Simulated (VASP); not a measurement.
# Al16N15 (a cell with a defect) in VASP: further runs

Al16N15 (a cell with a defect) is run at these levels: PBE, LDA, r2SCAN; tasks: single point.

All numbers are computed with VASP 6.6.1; they aren't measurements. Logs are shortened: lines on timing, memory, paths and dates and some standing lists are left out, and cuts for length are marked.

### Step 1. The cell of the first run

The cell holds a defect, 31 atoms: a = 6.260 Å, b = 6.260 Å, c = 10.036 Å, α = 90.00°, β = 90.00°, γ = 120.00°.

### Step 2. Single point, PBE

Contents of INCAR:

```
ALGO = Normal
EDIFF = 1E-6
ENCUT = 520
GGA = PE
GGA_COMPAT = F
ISIF = 2
ISMEAR = -1
LASPH = T
LCHARG = T
LELF = T
LREAL = Auto
LVHAR = T
LWAVE = F
NBANDS = 82
NELECT = 120.0
NELM = 120
PREC = Accurate
SIGMA = 0.01
```

Contents of KPOINTS:

```
Automatic mesh
0
Gamma
  1 1 1
  0.25 0.25 0.25
```

Contents of POSCAR:

```
Al16N15
1.0
    6.2604124000      0.0000000600      0.0000000000
   -3.1302062500      5.4216761500      0.0000000000
    0.0000000000      0.0000000000     10.0361163400
Al N
16 15
Direct
    0.3128570260      0.1625934410      0.2591955804
    0.1842779934      0.3407536595      0.5088700476
    0.3345420541      0.1691144868      0.7465180500
    0.1581667488      0.3296913982      1.0018570590
    0.3123817568      0.6507030084      0.2589006456
    0.2101044940      0.8552515604      0.4831771410
    0.3329715890      0.6635040309      0.7465773359
    0.1622778849      0.8320242422      0.9694932452
    0.8197458363      0.1591275331      0.2477537043
    0.6659739161      0.3005470845      0.5120459773
    0.8447921687      0.1720740825      0.7569156975
    0.6526282268      0.3178087206      1.0000943253
    0.7980288542      0.6493631959      0.2119562915
    0.6671841319      0.8629775794      0.5149350431
    0.8358532843      0.6663149642      0.7517503529
    0.6529283119      0.8348285356      0.9983758319
    0.3613642454      0.1945789363      0.4463359977
    0.1519228223      0.3251177204      0.1910721174
    0.3246188401      0.1653995841      0.9384642107
    0.1708593946      0.3330481091      0.6931867631
    0.3615338312      0.6671211777      0.4464817713
    0.1122407528      0.8043228464      0.2764603265
    0.3233950270      0.6629407366      0.9374952104
    0.1656065324      0.8307513886      0.6788389821
    0.8526455314      0.1752378642      0.4401998592
    0.6382407319      0.3106690468      0.1929570099
    0.8261384669      0.1651902337      0.9421094455
    0.6767226187      0.3363671877      0.6921812945
    0.6386956896      0.8256418934      0.1890950579
    0.8224617992      0.6618362756      0.9499582983
    0.6764346864      0.8350874959      0.6948261423
```

Potentials or basis: VASP PAW PBE potentials, release 64 (Al, N).

Started as:

```
> cat potpaw_PBE.64/Al/POTCAR potpaw_PBE.64/N/POTCAR > POTCAR
> mpirun -np 1 vasp_std > vasp.out
```

OUTCAR:

```text
EDIFF = 1E-6
   ENCUT = 520
   GGA = PE
   ISIF = 2
   ISMEAR = -1
   LASPH = T
   LREAL = Auto
   NELECT = 120.0
   NELM = 120
   PREC = Accurate

 ion  position               nearest neighbor table
   1  0.313  0.163  0.259-  18 1.88  26 1.89  17 1.90  22 1.95   6 2.82   2 3.01   5 3.06   9 3.08
                            13 3.08   4 3.12   9 3.19  10 3.19  12 3.19   5 3.20  13 3.25
   2  0.184  0.341  0.509-  20 1.85  17 1.86  21 1.88  25 1.93   3 2.96   7 2.96   1 3.01   5 3.02
                            11 3.10  14 3.12  10 3.13   6 3.13  10 3.15   6 3.15  14 3.15   9 3.28
   3  0.335  0.169  0.747-  20 1.86  19 1.93  28 1.93  24 1.96   8 2.89   2 2.96  10 2.97  12 3.07
                            11 3.08   7 3.10  15 3.13  15 3.14   4 3.15   6 3.15   7 3.16  11 3.19
   4  0.158  0.330  0.002-  27 1.90  18 1.90  19 1.90  23 1.92  11 2.99   9 3.08   5 3.11   1 3.12
                            12 3.13  16 3.13  16 3.13  12 3.13   7 3.14   8 3.15   3 3.15   8 3.15
   5  0.312  0.651  0.259-  18 1.89  21 1.90  29 1.90  22 1.93   6 2.82   2 3.02   1 3.06  13 3.08
                             9 3.08   4 3.11   9 3.18  16 3.20   1 3.20  14 3.22  13 3.25
   6  0.210  0.855  0.483-  17 1.88  21 1.88  24 1.98  22 2.14   1 2.82   5 2.82  10 2.84  14 2.86
                             2 3.13   3 3.15   7 3.15   2 3.15
   7  0.333  0.664  0.747-  20 1.87  23 1.92  31 1.93  24 1.94   8 2.90  14 2.95   2 2.96  16 3.07
                            11 3.07   3 3.10  15 3.12   4 3.14  15 3.14   6 3.15   3 3.16  11 3.20
   8  0.162  0.832  0.969-  23 1.82  19 1.83  30 1.85  15 2.81   3 2.89   7 2.90  12 3.07  16 3.08
                            13 3.13   4 3.15   4 3.15  16 3.21  12 3.22
   9  0.820  0.159  0.248-  18 1.89  26 1.89  29 1.90  25 1.94  12 3.05  16 3.06   4 3.08   1 3.08
                             5 3.08  10 3.10  14 3.13  13 3.15  13 3.16   5 3.18   1 3.19   2 3.28
  10  0.666  0.301  0.512-  17 1.80  28 1.82  25 1.85  14 2.74   6 2.84   3 2.97  11 2.97   9 3.10
                            15 3.12   2 3.13   2 3.15   1 3.19
  11  0.845  0.172  0.757-  27 1.86  20 1.88  28 1.92  31 1.93  14 2.95  10 2.97   4 2.99  16 3.04
                            12 3.06   7 3.07   3 3.08   2 3.10  15 3.12  15 3.14   3 3.19   7 3.20
  12  0.653  0.318  0.000-  27 1.86  19 1.88  30 1.93  26 1.94  13 2.79  16 3.02   9 3.05  11 3.06
                             8 3.07   3 3.07  15 3.13   4 3.13   4 3.13   1 3.19   8 3.22  16 3.24
  13  0.798  0.649  0.212-  22 1.82  29 1.83  26 1.85  12 2.79  16 2.80   1 3.08   5 3.08   8 3.13
                             9 3.15   9 3.16   5 3.25   1 3.25
  14  0.667  0.863  0.515-  21 1.81  31 1.82  25 1.86  10 2.74   6 2.86  11 2.95   7 2.95  15 3.10
                             2 3.12   9 3.13   2 3.15   5 3.22
  15  0.836  0.666  0.752-  31 1.87  28 1.89  24 1.93  30 1.99   8 2.81  14 3.10  10 3.12   7 3.12
                            11 3.12  16 3.12   3 3.13  12 3.13   3 3.14  11 3.14   7 3.14
  16  0.653  0.835  0.998-  27 1.88  23 1.89  29 1.92  30 1.92  13 2.80  12 3.02  11 3.04   9 3.06
                             7 3.07   8 3.08  15 3.12   4 3.13   4 3.13   5 3.20   8 3.21  12 3.24
  17  0.361  0.195  0.446-  10 1.80   2 1.86   6 1.88   1 1.90
  18  0.152  0.325  0.191-   1 1.88   9 1.89   5 1.89   4 1.90
  19  0.325  0.165  0.938-   8 1.83  12 1.88   4 1.90   3 1.93
  20  0.171  0.333  0.693-   2 1.85   3 1.86   7 1.87  11 1.88
  21  0.362  0.667  0.446-  14 1.81   2 1.88   6 1.88   5 1.90
  22  0.112  0.804  0.276-  13 1.82   5 1.93   1 1.95   6 2.14
  23  0.323  0.663  0.937-   8 1.82  16 1.89   7 1.92   4 1.92
  24  0.166  0.831  0.679-  15 1.93   7 1.94   3 1.96   6 1.98
  25  0.853  0.175  0.440-  10 1.85  14 1.86   2 1.93   9 1.94
  26  0.638  0.311  0.193-  13 1.85   1 1.89   9 1.89  12 1.94
  27  0.826  0.165  0.942-  11 1.86  12 1.86  16 1.88   4 1.90
  28  0.677  0.336  0.692-  10 1.82  15 1.89  11 1.92   3 1.93
  29  0.639  0.826  0.189-  13 1.83   9 1.90   5 1.90  16 1.92
  30  0.822  0.662  0.950-   8 1.85  16 1.92  12 1.93  15 1.99
  31  0.676  0.835  0.695-  14 1.82  15 1.87  11 1.93   7 1.93

  LATTYP: Found a hexagonal cell.
 ALAT       =     6.2604124000
 C/A-ratio  =     1.6031078624

  Lattice vectors:

 A1 = (   6.2604124000,   0.0000000600,   0.0000000000)
 A2 = (  -3.1302062500,   5.4216761500,   0.0000000000)
 A3 = (   0.0000000000,   0.0000000000,  10.0361163400)

Analysis of symmetry for initial positions (statically):
=====================================================================
 Subroutine PRICEL returns:
 Original cell was already a primitive cell.

 Routine SETGRP: Setting up the symmetry group for a
 hexagonal supercell.

 Subroutine GETGRP returns: Found  1 space group operations
 (whereof  1 operations were pure point group operations)
 out of a pool of 24 trial point group operations.

The static configuration has the point symmetry C_1 .

[... 110 lines left out ...]
     0.159733885  0.092222403  0.000000000     1.000000000  0.000000000  0.000000000
    -0.000000002  0.184444804  0.000000000     0.000000000  1.000000000  0.000000000
     0.000000000  0.000000000  0.099640136     0.000000000  0.000000000  1.000000000

  Length of vectors
     0.184444804  0.184444804  0.099640136

  Shift w.r.t. Gamma in fractional coordinates (k-lattice)
     0.250000000  0.250000000  0.250000000

 Subroutine IBZKPT returns following result:
 ===========================================

 Found      6 irreducible k-points:

 Following reciprocal coordinates:
            Coordinates               Weight
  0.250000  0.250000  0.250000      2.000000
 -0.250000  0.500000  0.250000      2.000000
  0.500000  0.250000  0.250000      2.000000
 -0.250000 -0.250000  0.250000      2.000000
  0.250000  0.500000  0.250000      2.000000
  0.500000 -0.250000  0.250000      2.000000
   k-points           NKPTS =      6   k-points in BZ     NKDIM =      6   number of bands    NBANDS=     82
   number of dos      NEDOS =    301   number of ions     NIONS =     31
   total plane-waves  NPLWV = 184320
   dimension x,y,z NGX =    48 NGY =   48 NGZ =   80
   dimension x,y,z NGXF=    96 NGYF=   96 NGZF=  160
   ions per type =              16  15
   NGX,Y,Z   is equivalent  to a cutoff of  12.75, 12.75, 13.25 a.u.
   NGXF,Y,Z  is equivalent  to a cutoff of  25.49, 25.49, 26.50 a.u.
 SYSTEM =  unknown system
   PREC   = accura    normal or accurate (medium, high low for compatibility)
   ISTART =      0    job   : 0-new  1-cont  2-samecut
   ICHARG =      2    charge: 1-file 2-atom 10-const
   ISPIN  =      1    spin polarized calculation?
   LNONCOLLINEAR =      F non collinear calculations
   LSORBIT =      F    spin-orbit coupling
   LASPH  =      T    aspherical Exc in radial PAW
   ENCUT  =  520.0 eV  38.22 Ry    6.18 a.u.  11.64 11.64 18.66*2*pi/ulx,y,z
   NELM   =    120;   NELMIN=  2; NELMDL= -5     # of ELM steps
   EDIFF  = 0.1E-05   stopping-criterion for ELM
   LREAL  =      T    real-space projection
   EDIFFG = 0.1E-04   stopping-criterion for IOM
   NSW    =      0    number of steps for IOM
   IBRION =     -1    ionic relax: 0-MD 1-quasi-New 2-CG
   NFREE  =      0    steps in history (QN), initial steepest desc. (CG)
   ISIF   =      2    stress and relaxation
   ISYM   =      2    0-nonsym 1-usesym 2-fastsym
   POTIM  = 0.5000    time-step for ionic-motion
   TEBEG  =    0.0;   TEEND  =   0.0 temperature during run
   PSTRESS=    0.0 pullay stress
   NELECT =     120.0000    total number of electrons
   NUPDOWN=      -1.0000    fix difference up-down
   EMIN   =  10.00;   EMAX   =-10.00  energy-range for DOS
   EFERMI =   0.00;   METHOD = LEGACY
   ISMEAR =    -1;   SIGMA  =   0.01  broadening in eV -4-tet -1-fermi 0-gaus
   EFERMI_NEDOS =   21; number of points for ismear=-14 and -15
   IALGO  =     38    algorithm
   IMIX   =      4    mixing-type and parameters
     AMIX     =   0.40;   BMIX     =  1.00
     AMIX_MAG =   1.60;   BMIX_MAG =  1.00
  volume/ion in A,a.u.               =      10.99        74.15
  Fermi-wavevector in a.u.,A,eV,Ry     =   1.156204  2.184909 18.188376  1.336808
  Thomas-Fermi vector in A             =   2.292826
   LORBIT       =      0    0 simple, 1 ext, 2 COOP (PROOUT), +10 PAW based schemes
   GGA     = PE    functional components
   LHFCALC =     F    Hartree Fock is set to
   AEXX    =    0.0000 exact exchange contribution
   IVDW    =     0    specifies the selected vdW correction
   LEPSILON=     F    determine dielectric tensor
   LRPA    =     F    only Hartree local field effects (RPA)
 non-spin polarized calculation
  energy-cutoff  :      520.00
  volume of cell :      340.65
 maximum number of plane-waves:      9150
 NGX is ok and might be reduce to    48
   NGX = 23   NGY = 23   NGZ = 37

 number of electron     120.0000000 magnetization

 Free energy of the ion-electron system (eV)
  ---------------------------------------------------
  ext. energy  EPLUGINS =         0.00000000
  ---------------------------------------------------
  free energy    TOTEN  =      -247.83271470 eV

  energy without entropy =     -247.83271470  energy(sigma->0) =     -247.83271470

 E-fermi :   5.7235     XC(G=0): -10.5581

 val. band max:        5.4245693944   @ k =  -0.2500   0.5000   0.2500
 cond. band min:       7.5055103972   @ k =   0.5000  -0.2500   0.2500
 fundamental gap:      2.0809410028
 Fermi energy:         5.7235369052

 k-point     1 :       0.2500    0.2500    0.2500
  band No.  band energies     occupation
      1      -8.7609      2.00000
      2      -8.3338      2.00000
      3      -8.2298      2.00000
      4      -7.9639      2.00000
      5      -7.7665      2.00000
      6      -7.7028      2.00000
[... 439 lines left out ...]
     71      12.4040      0.00000
     72      12.7054      0.00000
 [bands above 72 left out]

------------------------ aborting loop because EDIFF is reached ----------------------------------------

  FORCE on cell =-STRESS in cart. coord.  units (eV):
  Direction    XX          YY          ZZ          XY          YZ          ZX
  --------------------------------------------------------------------------------------
  -------------------------------------------------------------------------------------
  Total      -23.3819678    -24.3700387    -24.7383114     -2.1796894      2.0401641      3.5542929
  in kB     -109.9738517   -114.6211066   -116.3532259    -10.2518676      9.5956297     16.7171251
  external PRESSURE =    -113.6493947 kB  Pullay stress =       0.0000000 kB

 VOLUME and BASIS-vectors are now :
 -----------------------------------------------------------------------------
  energy-cutoff  :      520.00
  volume of cell :      340.65
      direct lattice vectors                 reciprocal lattice vectors
     6.260412400  0.000000060  0.000000000     0.159733885  0.092222403  0.000000000
    -3.130206250  5.421676150  0.000000000    -0.000000002  0.184444804  0.000000000
     0.000000000  0.000000000 10.036116340     0.000000000  0.000000000  0.099640136

 POSITION                                       TOTAL-FORCE (eV/Angst)
 -----------------------------------------------------------------------------------
      1.44966      0.88153      2.60132         0.034872     -0.096022     -0.040783
      0.08703      1.84746      5.10708        -0.187396      0.096996      0.008073
      1.56501      0.91688      7.49214         0.077801     -0.116679      0.036455
     -0.04181      1.78748      0.01864        -0.119144      0.057640      0.026141
     -0.08120      3.52790      2.59836         0.222555     -0.021086     -0.064985
     -1.36177      4.63690      4.84922        -0.030068     -0.122432     -0.044572
[... 23 lines left out ...]
      3.07727      3.58826      9.53389         0.155984     -0.020957      0.004931
      1.62076      4.52757      6.97336        -0.198557      0.088750     -0.031169
 -----------------------------------------------------------------------------------
    total drift:                                0.007155      0.004401     -0.011772

  FREE ENERGIE OF THE ION-ELECTRON SYSTEM (eV)
  ---------------------------------------------------
  free  energy   TOTEN  =      -247.8327146979 eV

  energy  without entropy=     -247.8327146979  energy(sigma->0) =     -247.83271470
```

Run time: 4.4 min. Hardware: 1 thread of Intel Xeon Platinum 8375C at 2.90GHz (Ice Lake), shared host; peak memory 0.46 GiB.

Results:

| Item | Value |
| --- | --- |
| Free energy | -247.8327 eV |
| Largest force | 0.626 eV/Å |

Forces on the atoms (eV/Å):
```
Al   0.035 -0.096 -0.041
Al  -0.187  0.097  0.008
Al   0.078 -0.117  0.036
Al  -0.119  0.058  0.026
Al   0.223 -0.021 -0.065
Al  -0.030 -0.122 -0.045
Al   0.036 -0.079 -0.008
Al  -0.200  0.072  0.089
Al   0.177 -0.031  0.015
Al   0.002 -0.056  0.147
Al   0.085 -0.043  0.021
Al  -0.100  0.057  0.072
Al   0.211 -0.028 -0.097
Al  -0.262  0.035 -0.064
Al   0.144 -0.074  0.026
Al  -0.109  0.058 -0.020
N   -0.029 -0.016 -0.022
N   -0.102  0.049  0.151
N    0.128 -0.145 -0.037
N   -0.196  0.084 -0.022
N    0.200 -0.061  0.062
N    0.162  0.331 -0.506
N    0.218 -0.120  0.099
N   -0.195  0.062 -0.004
N    0.054 -0.141  0.032
N   -0.001  0.140 -0.256
N    0.180 -0.106  0.068
N   -0.174  0.055  0.147
N   -0.186  0.089  0.213
N    0.156 -0.021  0.005
N   -0.199  0.089 -0.031
```

Levels at points of the mesh, in eV from the Fermi level:
```csv
k point,band 57,band 58,band 59,band 60,band 61,band 62,band 63,band 64
"(0.25, 0.25, 0.25)",-0.63,-0.55,-0.47,-0.32,1.79,3.99,4.42,4.88
```

Caveat: the k points lie up to 1.16 Å⁻¹ apart; the cell carries a net charge on a neutralising background, which shifts energy and pressure; the cell is charged against a uniform background, so pressure and absolute levels hang on convention.

### Step 3. Single point, PBE

Contents of INCAR:

```
SYSTEM = Al16N15
  PREC = Accurate
  ENCUT = 520
  EDIFF = 1E-6
  ISMEAR = -1
  SIGMA = 0.01
  LREAL = Auto
  LASPH = .TRUE.
  NELM = 120
  ALGO = Normal
  ISIF = 2
  LWAVE = .FALSE.
  LCHARG = .TRUE.
  GGA = PE
  LELF = .TRUE.
  LVHAR = .TRUE.
  NBANDS = 82
  NELECT = 120.0
  GGA_COMPAT = .FALSE.
```

KPOINTS is that of step 2.

Contents of POSCAR:

```
Al16N15
1.0
    6.2604124000      0.0000000600      0.0000000000
   -3.1302062500      5.4216761500      0.0000000000
    0.0000000000      0.0000000000     10.0361163400
Al N
16 15
Direct
    0.3072524527      0.1710050464      0.2648750682
    0.1911883215      0.3422332757      0.5085805930
    0.3456954057      0.1779338995      0.7456417150
    0.1559895304      0.3292197729      0.9987396180
    0.2976818977      0.6377223365      0.2695927297
    0.2161589726      0.8584540755      0.4995060669
    0.3432591165      0.6650531828      0.7447257233
    0.1634544081      0.8325476966      0.9515599139
    0.8069939136      0.1527064562      0.2496778550
    0.6956354997      0.3309922815      0.5022015319
    0.8457763059      0.1720194869      0.7535156772
    0.6526296217      0.3194867995      0.9986090895
    0.7587271111      0.6302973213      0.2316948032
    0.6917851297      0.8613701426      0.5061607327
    0.8353066452      0.6660021458      0.7499426815
    0.6512561859      0.8328333962      0.9979921177
    0.3749025114      0.1975241508      0.4442146592
    0.1397146222      0.3207412142      0.1902892449
    0.3258751048      0.1688887265      0.9375022849
    0.1752809317      0.3341405756      0.6920283469
    0.3710055173      0.6738829241      0.4494419801
   -0.0024307212      0.7444131461      0.3556760284
    0.3245380821      0.6605645342      0.9355879986
    0.1747568780      0.8361379146      0.6898962473
    0.8623192478      0.1783400413      0.4382278813
    0.6212513337      0.2992670381      0.1887687364
    0.8238776595      0.1635256194      0.9405923248
    0.6838569246      0.3403712999      0.6873389832
    0.6171049321      0.8189793784      0.1885757335
    0.8226209830      0.6625744237      0.9489579113
    0.6832065079      0.8376494341      0.6897680104
```

Potentials or basis: VASP PAW PBE potentials, release 64 (Al, N).

Started as:

```
> cat potpaw_PBE.64/Al/POTCAR potpaw_PBE.64/N/POTCAR > POTCAR
> mpirun -np 1 vasp_std > vasp.out
```

Wall time 4.8 min (1 thread of Intel Xeon Platinum 8375C at 2.90GHz (Ice Lake), shared host); peak memory 0.46 GiB.

Results (log left out):

```
Free energy   : -246.6496 eV
Largest force : 0.288 eV/Å
```

Forces on the atoms (eV/Å):
```
Al  -0.110 -0.061  0.014
Al  -0.101  0.014 -0.012
Al   0.099 -0.086  0.020
Al  -0.111  0.064  0.014
Al   0.168 -0.018 -0.131
Al  -0.054  0.027  0.025
Al   0.086 -0.080 -0.020
Al  -0.202  0.092  0.022
Al   0.153 -0.055  0.040
Al  -0.007 -0.010  0.081
Al   0.117 -0.047 -0.002
Al  -0.090  0.081 -0.014
Al   0.045  0.028  0.037
Al  -0.080  0.074 -0.121
Al   0.147 -0.044  0.016
Al  -0.100  0.038 -0.005
N   -0.003 -0.003  0.278
N   -0.075  0.038  0.065
N    0.129 -0.129 -0.096
N   -0.184  0.126 -0.021
N    0.205  0.004 -0.122
N   -0.023 -0.133 -0.025
N    0.239 -0.133  0.089
N   -0.161  0.047  0.011
N    0.089 -0.014 -0.089
N    0.023  0.022 -0.139
N    0.171 -0.083  0.043
N   -0.160  0.103  0.010
N   -0.220  0.066  0.099
N    0.169 -0.018 -0.040
N   -0.160  0.089 -0.029
```

Levels at points of the mesh, in eV from the Fermi level:
| k point | band 58 | band 59 | band 60 | band 61 | band 62 | band 63 |
| --- | --- | --- | --- | --- | --- | --- |
| (0.25, 0.25, 0.25) | -0.77 | -0.50 | -0.30 | 2.20 | 3.70 | 4.01 |

Caveat: the k points lie up to 1.16 Å⁻¹ apart; the cell carries a net charge on a neutralising background, which shifts energy and pressure; the cell is charged against a uniform background, so pressure and absolute levels hang on convention.

(Part 1 of 2 ends here.)
